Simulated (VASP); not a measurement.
# Dynamics of NiGe at finite temperature

Wanted: temperature and structure of NiGe along a short trajectory. The start is a cell from a database of measured crystal structures.

Method: PBE, spin-polarised from a ferromagnetic start; plane waves and PAW (Ge, Ni), in VASP 6.6.1.

### Step 1. The starting structure

It takes space group Pnma (No. 62, orthorhombic). The conventional cell has a = 5.381 Å, b = 3.428 Å, c = 5.811 Å, α = 90.00°, β = 90.00°, γ = 90.00°. Nearest to Ge lie 6 Ni at 2.33 to 2.49 Å. Nearest to Ni lie 6 Ge at 2.33 to 2.49 Å. Farther neighbours are not listed.

Coordinates:

```cif
data_structure
_symmetry_space_group_name_H-M 'Pnma'
_symmetry_Int_Tables_number 62
_cell_length_a 5.3810
_cell_length_b 3.4280
_cell_length_c 5.8110
_cell_angle_alpha 90.000
_cell_angle_beta 90.000
_cell_angle_gamma 90.000
_cell_volume 107.19
loop_
_atom_site_label
_atom_site_type_symbol
_atom_site_symmetry_multiplicity
_atom_site_Wyckoff_symbol
_atom_site_fract_x
_atom_site_fract_y
_atom_site_fract_z
_atom_site_occupancy
Ge1 Ge 4 c 0.31200 0.75000 0.91700 1
Ni1 Ni 4 c 0.49500 0.75000 0.31000 1
```

### Step 2. Relax the host

First cell and atoms are relaxed at a raised cutoff, so that later runs start from this functional's own cell.

File INCAR:

```
SYSTEM = NiGe
PREC = Accurate
ENCUT = 360
EDIFF = 1E-06
NELM = 120
ISMEAR = 0
SIGMA = 0.1
LREAL = .FALSE.
ALGO = Normal
GGA = PE
NBANDS = 43
ISPIN = 2
MAGMOM = 0 0 0 0 1 1 1 1
LASPH = .TRUE.
LMAXMIX = 4
LORBIT = 11
LWAVE = .FALSE.
LCHARG = .FALSE.
KPAR = 4
IBRION = 2
NSW = 40
ISIF = 3
EDIFFG = -0.02
POTIM = 0.4
```

File POSCAR:

```
NiGe
1.0
    5.3810000000      0.0000000000      0.0000000000
    0.0000000000      3.4280000000      0.0000000000
    0.0000000000      0.0000000000      5.8110000000
Ge Ni
4 4
Direct
    0.3120000000      0.7500000000      0.9170000000
    0.6880000000      0.2500000000      0.0830000000
    0.1880000000      0.2500000000      0.4170000000
    0.8120000000      0.7500000000      0.5830000000
    0.4950000000      0.7500000000      0.3100000000
    0.5050000000      0.2500000000      0.6900000000
    0.0050000000      0.2500000000      0.8100000000
    0.9950000000      0.7500000000      0.1900000000
```

File KPOINTS:

```
Automatic mesh
0
Gamma
4 6 4
0 0 0
```

The projector-augmented-wave data sets are Ge and Ni (PBE family, release 64).

Started as:

```
> mpirun -np 4 vasp_std
```

What it wrote:

```text
[banner, memory and clock lines left out]
running    4 mpi-ranks, on    1 nodes
 distrk:  each k-point on    1 cores,    4 groups
 distr:  one band on    1 cores,    1 groups

 POSCAR found type information on POSCAR GeNi
 POSCAR found :  2 types and       8 ions
 LDA part: xc-table for (Slater+PW92), standard interpolation
 POSCAR, INCAR and KPOINTS ok, starting setup
 FFT: planning ... GRIDC
 FFT: planning ... GRID_SOFT
 FFT: planning ... GRID
 WAVECAR not read
 entering main loop
       N       E                     dE             d eps       ncg     rms          rms(c)
DAV:   1     0.322632821274E+03    0.32263E+03   -0.18464E+04  6192   0.113E+03
DAV:   2    -0.204180206072E+02   -0.34305E+03   -0.32394E+03  6215   0.281E+02
DAV:   3    -0.461535441268E+02   -0.25736E+02   -0.24668E+02  7199   0.909E+01
DAV:   4    -0.467105330261E+02   -0.55699E+00   -0.55429E+00  7263   0.131E+01
DAV:   5    -0.467198091511E+02   -0.92761E-02   -0.92743E-02  8380   0.144E+00    0.237E+01
DAV:   6    -0.546888728138E+02   -0.79691E+01   -0.67886E+01  7195   0.120E+02    0.322E+01
DAV:   7    -0.424039738684E+02    0.12285E+02   -0.27470E+01  7229   0.778E+01    0.385E+00
DAV:   8    -0.424594121328E+02   -0.55438E-01   -0.26037E+00  8534   0.122E+01    0.317E+00
DAV:   9    -0.423742440311E+02    0.85168E-01   -0.29815E-01  7562   0.632E+00    0.691E-01
DAV:  10    -0.423740888088E+02    0.15522E-03   -0.12505E-02  7904   0.980E-01    0.369E-01
DAV:  11    -0.423740014626E+02    0.87346E-04   -0.11413E-03  7391   0.292E-01    0.168E-01
DAV:  12    -0.423740702384E+02   -0.68776E-04   -0.49010E-04  8150   0.240E-01    0.116E-01
DAV:  13    -0.423740718610E+02   -0.16226E-05   -0.13194E-04  7544   0.144E-01    0.455E-02
DAV:  14    -0.423740647440E+02    0.71170E-05   -0.23740E-05  8025   0.486E-02    0.157E-02
DAV:  15    -0.423740630346E+02    0.17094E-05   -0.26065E-06  5195   0.103E-02    0.620E-03
DAV:  16    -0.423740620372E+02    0.99744E-06   -0.45062E-07  3563   0.708E-03
   1 F= -.42374062E+02 E0= -.42370961E+02  d E =-.423741E+02  mag=    -0.0001
 curvature:   0.00 expect dE= 0.000E+00 dE for cont linesearch  0.000E+00
 trial: gam= 0.00000 g(F)=  0.490E-02 g(S)=  0.106E+00 ort = 0.000E+00 (trialstep = 0.100E+01)
 search vector abs. value=  0.111E+00
 bond charge predicted
       N       E                     dE             d eps       ncg     rms          rms(c)
DAV:   1    -0.439038059350E+02   -0.15297E+01   -0.12478E+01  6899   0.412E+01    0.114E+01
DAV:   2    -0.460238887159E+02   -0.21201E+01   -0.21870E+01  7033   0.641E+01    0.159E+01
DAV:   3    -0.424512851188E+02    0.35726E+01   -0.75628E+00  7105   0.416E+01    0.256E+00
DAV:   4    -0.424258245508E+02    0.25461E-01   -0.31557E-01  6658   0.415E+00    0.135E+00
DAV:   5    -0.424059813757E+02    0.19843E-01   -0.17186E-02  9193   0.162E+00    0.278E-01
DAV:   6    -0.424055720034E+02    0.40937E-03   -0.37301E-03  6534   0.342E-01    0.611E-02
DAV:   7    -0.424055952868E+02   -0.23283E-04   -0.11370E-04  9403   0.623E-02    0.339E-02
DAV:   8    -0.424056090025E+02   -0.13716E-04   -0.18536E-05  7758   0.222E-02    0.827E-03
DAV:   9    -0.424056081573E+02    0.84523E-06   -0.32819E-06  5244   0.157E-02
   2 F= -.42405608E+02 E0= -.42403116E+02  d E =-.315461E-01  mag=     0.0000
[...]
3 F= -.42412037E+02 E0= -.42409382E+02  d E =-.379753E-01  mag=    -0.0000
[...]
4 F= -.42414834E+02 E0= -.42412472E+02  d E =-.279692E-02  mag=     0.0000
[...]
5 F= -.42416448E+02 E0= -.42414373E+02  d E =-.441032E-02  mag=     0.0000
[...]
6 F= -.42416479E+02 E0= -.42414436E+02  d E =-.444209E-02  mag=     0.0000
 curvature:  -1.21 expect dE=-0.342E-03 dE for cont linesearch -0.497E-08
 trial: gam= 0.09293 g(F)=  0.178E-03 g(S)=  0.104E-03 ort = 0.394E-05 (trialstep = 0.123E+01)
 search vector abs. value=  0.316E-03
 bond charge predicted
       N       E                     dE             d eps       ncg     rms          rms(c)
DAV:   1    -0.424179784292E+02   -0.14989E-02   -0.34138E-02  7829   0.135E+00    0.343E-01
DAV:   2    -0.424199593097E+02   -0.19809E-02   -0.18475E-02  7091   0.191E+00    0.479E-01
DAV:   3    -0.424167119946E+02    0.32473E-02   -0.76490E-03  7017   0.131E+00    0.667E-02
DAV:   4    -0.424166674093E+02    0.44585E-04   -0.32187E-04  6676   0.104E-01    0.215E-02
DAV:   5    -0.424166631705E+02    0.42388E-05   -0.24117E-05  7683   0.573E-02    0.540E-03
DAV:   6    -0.424166640778E+02   -0.90735E-06   -0.43761E-06  6495   0.144E-02
   7 F= -.42416664E+02 E0= -.42414644E+02  d E =-.184613E-03  mag=    -0.0000
 trial-energy change:   -0.000185  1 .order   -0.000222   -0.000346   -0.000098
 step:   1.7094(harm=  1.7094)  dis= 0.00169  next Energy=   -42.416721 (dE=-0.241E-03)
 reached required accuracy - stopping structural energy minimisation
```

Run time: 3.2 min. Hardware: 4 MPI ranks of Intel Xeon Platinum 8259CL at 2.50GHz (Skylake/Cascade Lake), shared host; peak memory 1.1 GiB; 13 min of CPU time.

The logs omit lines about the potential files and the build; timing stands in the text.

OUTCAR, selected parts (step 2):

```text
ion  position               nearest neighbor table
   1  0.312  0.750  0.917-   8 2.33   6 2.40   6 2.40   7 2.46   7 2.46   5 2.49   2 2.82   2 2.82

  LATTYP: Found a simple orthorhombic cell.
 ALAT       =     3.4280000000
 B/A-ratio  =     1.5697199533
 C/A-ratio  =     1.6951575263

 Subroutine GETGRP returns: Found  8 space group operations
 (whereof  2 operations were pure point group operations)

The static configuration has the point symmetry S_2 .
 The point group associated with its full space group is D_2h.

 Found     36 irreducible k-points:

   k-points           NKPTS =     36   k-points in BZ     NKDIM =     36   number of bands    NBANDS=     43

   dimension x,y,z NGX =    36 NGY =   24 NGZ =   36
   dimension x,y,z NGXF=    72 NGYF=   48 NGZF=   72

   ENCUT  =  360.0 eV  26.46 Ry    5.14 a.u.   8.32  5.30  8.99*2*pi/ulx,y,z

   NELECT =      56.0000    total number of electrons

 k-points in reciprocal lattice and weights: Automatic mesh
   0.00000000  0.00000000  0.00000000       0.010
   0.25000000  0.00000000  0.00000000       0.021
   0.50000000  0.00000000  0.00000000       0.010
   0.00000000  0.16666667  0.00000000       0.021
   0.25000000  0.16666667  0.00000000       0.042
   0.50000000  0.16666667  0.00000000       0.021
   0.00000000  0.33333333  0.00000000       0.021
   0.25000000  0.33333333  0.00000000       0.042
   0.50000000  0.33333333  0.00000000       0.021
[...]
0.25000000  0.50000000  0.50000000       0.021
   0.50000000  0.50000000  0.50000000       0.010

 average (electrostatic) potential at core
       1 -29.1211       2 -29.1211       3 -29.1211       4 -29.1211       5 -84.1023
       6 -84.1023       7 -84.1023       8 -84.1023

 E-fermi :   7.6264

 spin component 1
 k-point     1 :       0.0000    0.0000    0.0000
  band No.  band energies     occupation
    ...
     24       5.9211      1.00000
     25       5.9331      1.00000
     26       6.5182      1.00000
     27       6.6825      1.00000
     28       7.0870      1.00000
     29       8.1076      0.00000
     30       8.2514      0.00000
     31      11.7078      0.00000
     32      11.7607      0.00000
     33      12.0292      0.00000
    ...

 k-point     2 :       0.2500    0.0000    0.0000
  band No.  band energies     occupation
    ...
     23       5.9352      1.00000
     24       5.9396      1.00000
     25       5.9853      1.00000
     26       6.2672      1.00000
     27       6.9065      1.00000
     28       7.8228      0.00274
     29       8.8444      0.00000
     30       9.5956      0.00000
     31      10.8067      0.00000
     32      10.9946      0.00000
    ...

 k-point     3 :       0.5000    0.0000    0.0000
  band No.  band energies     occupation
    ...
     22       5.6259      1.00000
     23       5.9769      1.00000
     24       5.9769      1.00000
     25       6.0361      1.00000
     26       6.0361      1.00000
     27       8.1487      0.00000
     28       8.1487      0.00000
     29       9.3003      0.00000
     30       9.3003      0.00000
     31      10.6387      0.00000
    ...

 k-point     4 :       0.0000    0.1667    0.0000
  band No.  band energies     occupation
    ...
     24       6.0202      1.00000
     25       6.2096      1.00000
     26       6.5761      1.00000
     27       6.5842      1.00000
     28       6.7965      1.00000
     29       8.2540      0.00000
     30       8.5500      0.00000
     31       9.2523      0.00000
     32       9.7429      0.00000
     33      10.7106      0.00000
    ...

 k-point     5 :       0.2500    0.1667    0.0000
  band No.  band energies     occupation
    ...
     24       6.0491      1.00000
     25       6.2562      1.00000
     26       6.3800      1.00000
     27       6.6585      1.00000
     28       7.0037      1.00000
     29       8.5215      0.00000
     30       9.4342      0.00000
     31       9.8878      0.00000
     32       9.9697      0.00000
     33      10.3229      0.00000
    ...

 k-point     6 :       0.5000    0.1667    0.0000
  band No.  band energies     occupation
    ...
     24       5.9926      1.00000
     25       6.2085      1.00000
     26       6.2085      1.00000
     27       7.4997      0.96337
     28       7.4997      0.96337
     29       8.4114      0.00000
     30       8.4114      0.00000
     31      10.3722      0.00000
     32      10.3722      0.00000
     33      11.2100      0.00000
    ...

  Total       -0.0125335     -0.0506303     -0.0599519      0.0000000      0.0000000      0.0000000
  in kB       -0.1825292     -0.7373439     -0.8730959      0.0000000      0.0000000      0.0000000
  external PRESSURE =      -0.5976563 kB  Pullay stress =       0.0000000 kB

  energy-cutoff  :      360.00
  volume of cell :      110.01
      direct lattice vectors                 reciprocal lattice vectors
     5.462638828 -0.000000000  0.000000000     0.183061709 -0.000000000  0.000000000
     0.000000000  3.427422559  0.000000000     0.000000000  0.291764433  0.000000000
     0.000000000  0.000000000  5.875991455     0.000000000  0.000000000  0.170184046

 POSITION                                       TOTAL-FORCE (eV/Angst)
 -----------------------------------------------------------------------------------
      1.69539      2.57057      5.37756        -0.007346      0.000000      0.011465
      3.76725      0.85686      0.49843         0.007346     -0.000000     -0.011465
      1.03593      0.85686      2.43956         0.007346     -0.000000      0.011465
      4.42671      2.57057      3.43643        -0.007346      0.000000     -0.011465
      2.70145      2.57057      1.82483         0.016893     -0.000000     -0.001230
      2.76119      0.85686      4.05117        -0.016893      0.000000      0.001230
      0.02987      0.85686      4.76282        -0.016893      0.000000     -0.001230
      5.43277      2.57057      1.11317         0.016893     -0.000000      0.001230
 -----------------------------------------------------------------------------------
    total drift:                                0.000000     -0.000000      0.000000

  FREE ENERGIE OF THE ION-ELECTRON SYSTEM (eV)
  ---------------------------------------------------
  free  energy   TOTEN  =       -42.4166640778 eV

  energy  without entropy=      -42.4126240352  energy(sigma->0) =      -42.41464406

 reached required accuracy - stopping structural energy minimisation

 total charge
# of ion       s       p       d       tot
------------------------------------------
    1        1.141   1.162   0.108   2.411
    2        1.141   1.162   0.108   2.411
    3        1.141   1.162   0.108   2.411
    4        1.141   1.162   0.108   2.411
    5        0.446   0.503   8.430   9.378
    6        0.446   0.503   8.430   9.378
    7        0.446   0.503   8.430   9.378
    8        0.446   0.503   8.430   9.378
--------------------------------------------------
tot          6.346   6.660  34.151  47.157

 magnetization (x)
# of ion       s       p       d       tot
------------------------------------------
    1        0.000   0.000   0.000   0.000
    2        0.000   0.000   0.000   0.000
    3        0.000   0.000   0.000   0.000
    4        0.000   0.000   0.000   0.000
    5       -0.000  -0.000  -0.000  -0.000
    6       -0.000  -0.000  -0.000  -0.000
    7       -0.000  -0.000  -0.000  -0.000
    8       -0.000  -0.000  -0.000  -0.000
--------------------------------------------------
tot         -0.000   0.000  -0.000  -0.000

[... 1 further part left out ...]
```

CONTCAR:

```
NiGe
   1.00000000000000
     5.4626388279360496   -0.0000000000000000    0.0000000000000000
     0.0000000000000000    3.4274225593422836    0.0000000000000000
     0.0000000000000000    0.0000000000000000    5.8759914552331534
  Ge              Ni
     4     4
Direct
     0.3103615230526383    0.7500000000000000    0.9151743464397349
     0.6896384769473618    0.2500000000000000    0.0848256535602651
     0.1896384769473618    0.2500000000000000    0.4151743464397349
     0.8103615230526382    0.7500000000000000    0.5848256535602651
     0.4945313839625263    0.7500000000000000    0.3105563462540947
     0.5054686160374737    0.2500000000000000    0.6894436537459052
     0.0054686160374738    0.2500000000000000    0.8105563462540948
     0.9945313839625263    0.7500000000000000    0.1894436537459052
```

The moments of the start collapse, so the state is non-magnetic; other starts or orders were not tried. The k-mesh is coarse for a metal. The data set Ge keeps the semicore shell frozen, which is cheaper and a little less accurate. The run keeps the 8 symmetry operations of its start, so it cannot find a distortion of lower symmetry.

The steps of the relaxation:

| step | energy less that of the first step (eV) | largest force (eV/Å) | pressure (GPa) | volume (Å³) |
| --- | --- | --- | --- | --- |
| 1 | 0.0000 | 0.1495 | 3.95 | 107.19 |
| 2 | -0.0315 | 0.0956 | -1.71 | 111.34 |
| 3 | -0.0380 | 0.1024 | -0.18 | 110.09 |
| 4 | -0.0408 | 0.0629 | -0.06 | 110.01 |
| 5 | -0.0424 | 0.0248 | 0.07 | 109.91 |
| 6 | -0.0424 | 0.0248 | 0.10 | 109.90 |
| 7 | -0.0426 | 0.0169 | -0.06 | 110.01 |

| conventional cell, symmetrised | before | after | change |
| --- | --- | --- | --- |
| a (Å) | 5.381 | 5.463 | +1.5 % |
| b (Å) | 3.428 | 3.427 | -0.0 % |
| c (Å) | 5.811 | 5.876 | +1.1 % |
| volume (Å³/atom) | 13.40 | 13.75 | +2.6 % |

The atoms that moved most (Å, as changes of fractional coordinates times the final cell):

| atom | dx | dy | dz | length |
| --- | --- | --- | --- | --- |
| Ge4 | -0.009 | 0.000 | 0.011 | 0.014 |
| Ge2 | 0.009 | 0.000 | 0.011 | 0.014 |
| Ge1 | -0.009 | 0.000 | -0.011 | 0.014 |
| Ge3 | 0.009 | 0.000 | -0.011 | 0.014 |

Final coordinates:

```cif
data_structure
_symmetry_space_group_name_H-M 'P 1'
_symmetry_Int_Tables_number 1
_cell_length_a 5.4626
_cell_length_b 3.4274
_cell_length_c 5.8760
_cell_angle_alpha 90.000
_cell_angle_beta 90.000
_cell_angle_gamma 90.000
_cell_volume 110.01
loop_
_atom_site_label
_atom_site_type_symbol
_atom_site_fract_x
_atom_site_fract_y
_atom_site_fract_z
_atom_site_occupancy
Ge1 Ge 0.31036 0.75000 0.91517 1
Ge2 Ge 0.68964 0.25000 0.08483 1
Ge3 Ge 0.18964 0.25000 0.41517 1
Ge4 Ge 0.81036 0.75000 0.58483 1
Ni5 Ni 0.49453 0.75000 0.31056 1
Ni6 Ni 0.50547 0.25000 0.68944 1
Ni7 Ni 0.00547 0.25000 0.81056 1
Ni8 Ni 0.99453 0.75000 0.18944 1
```

This step gave:

```yaml
electronic_cycles: 59
electrons: 56
free_energy_toten: -42.42 eV
energy_at_zero_smearing: -42.41 eV
fermi_energy: 7.626 eV
labelled_metallic_from_the_levels_on_this_mesh: yes
```

The spin moment in the PAW sphere vanishes on all atoms.

The run ended after 7 ionic steps, 0.043 eV below its first step, once forces and stress met EDIFFG = -0.02.

(Part 1 of 3 ends here.)

[Lines on the potential files, build, host, timing and source positions are cut from VASP's logs without a mark.]

[Logs are printed without paths, hosts, clocks, repeated set-up lines and the standing remarks that a program may print on its own settings, such as how far it seeks lower states.]

[Hosts, paths, dates, database ids (printed as entryN), source tags and the programs' standing remarks are cut or masked in the printed files.]

[Runs that stopped without an error message from VASP are left out.]
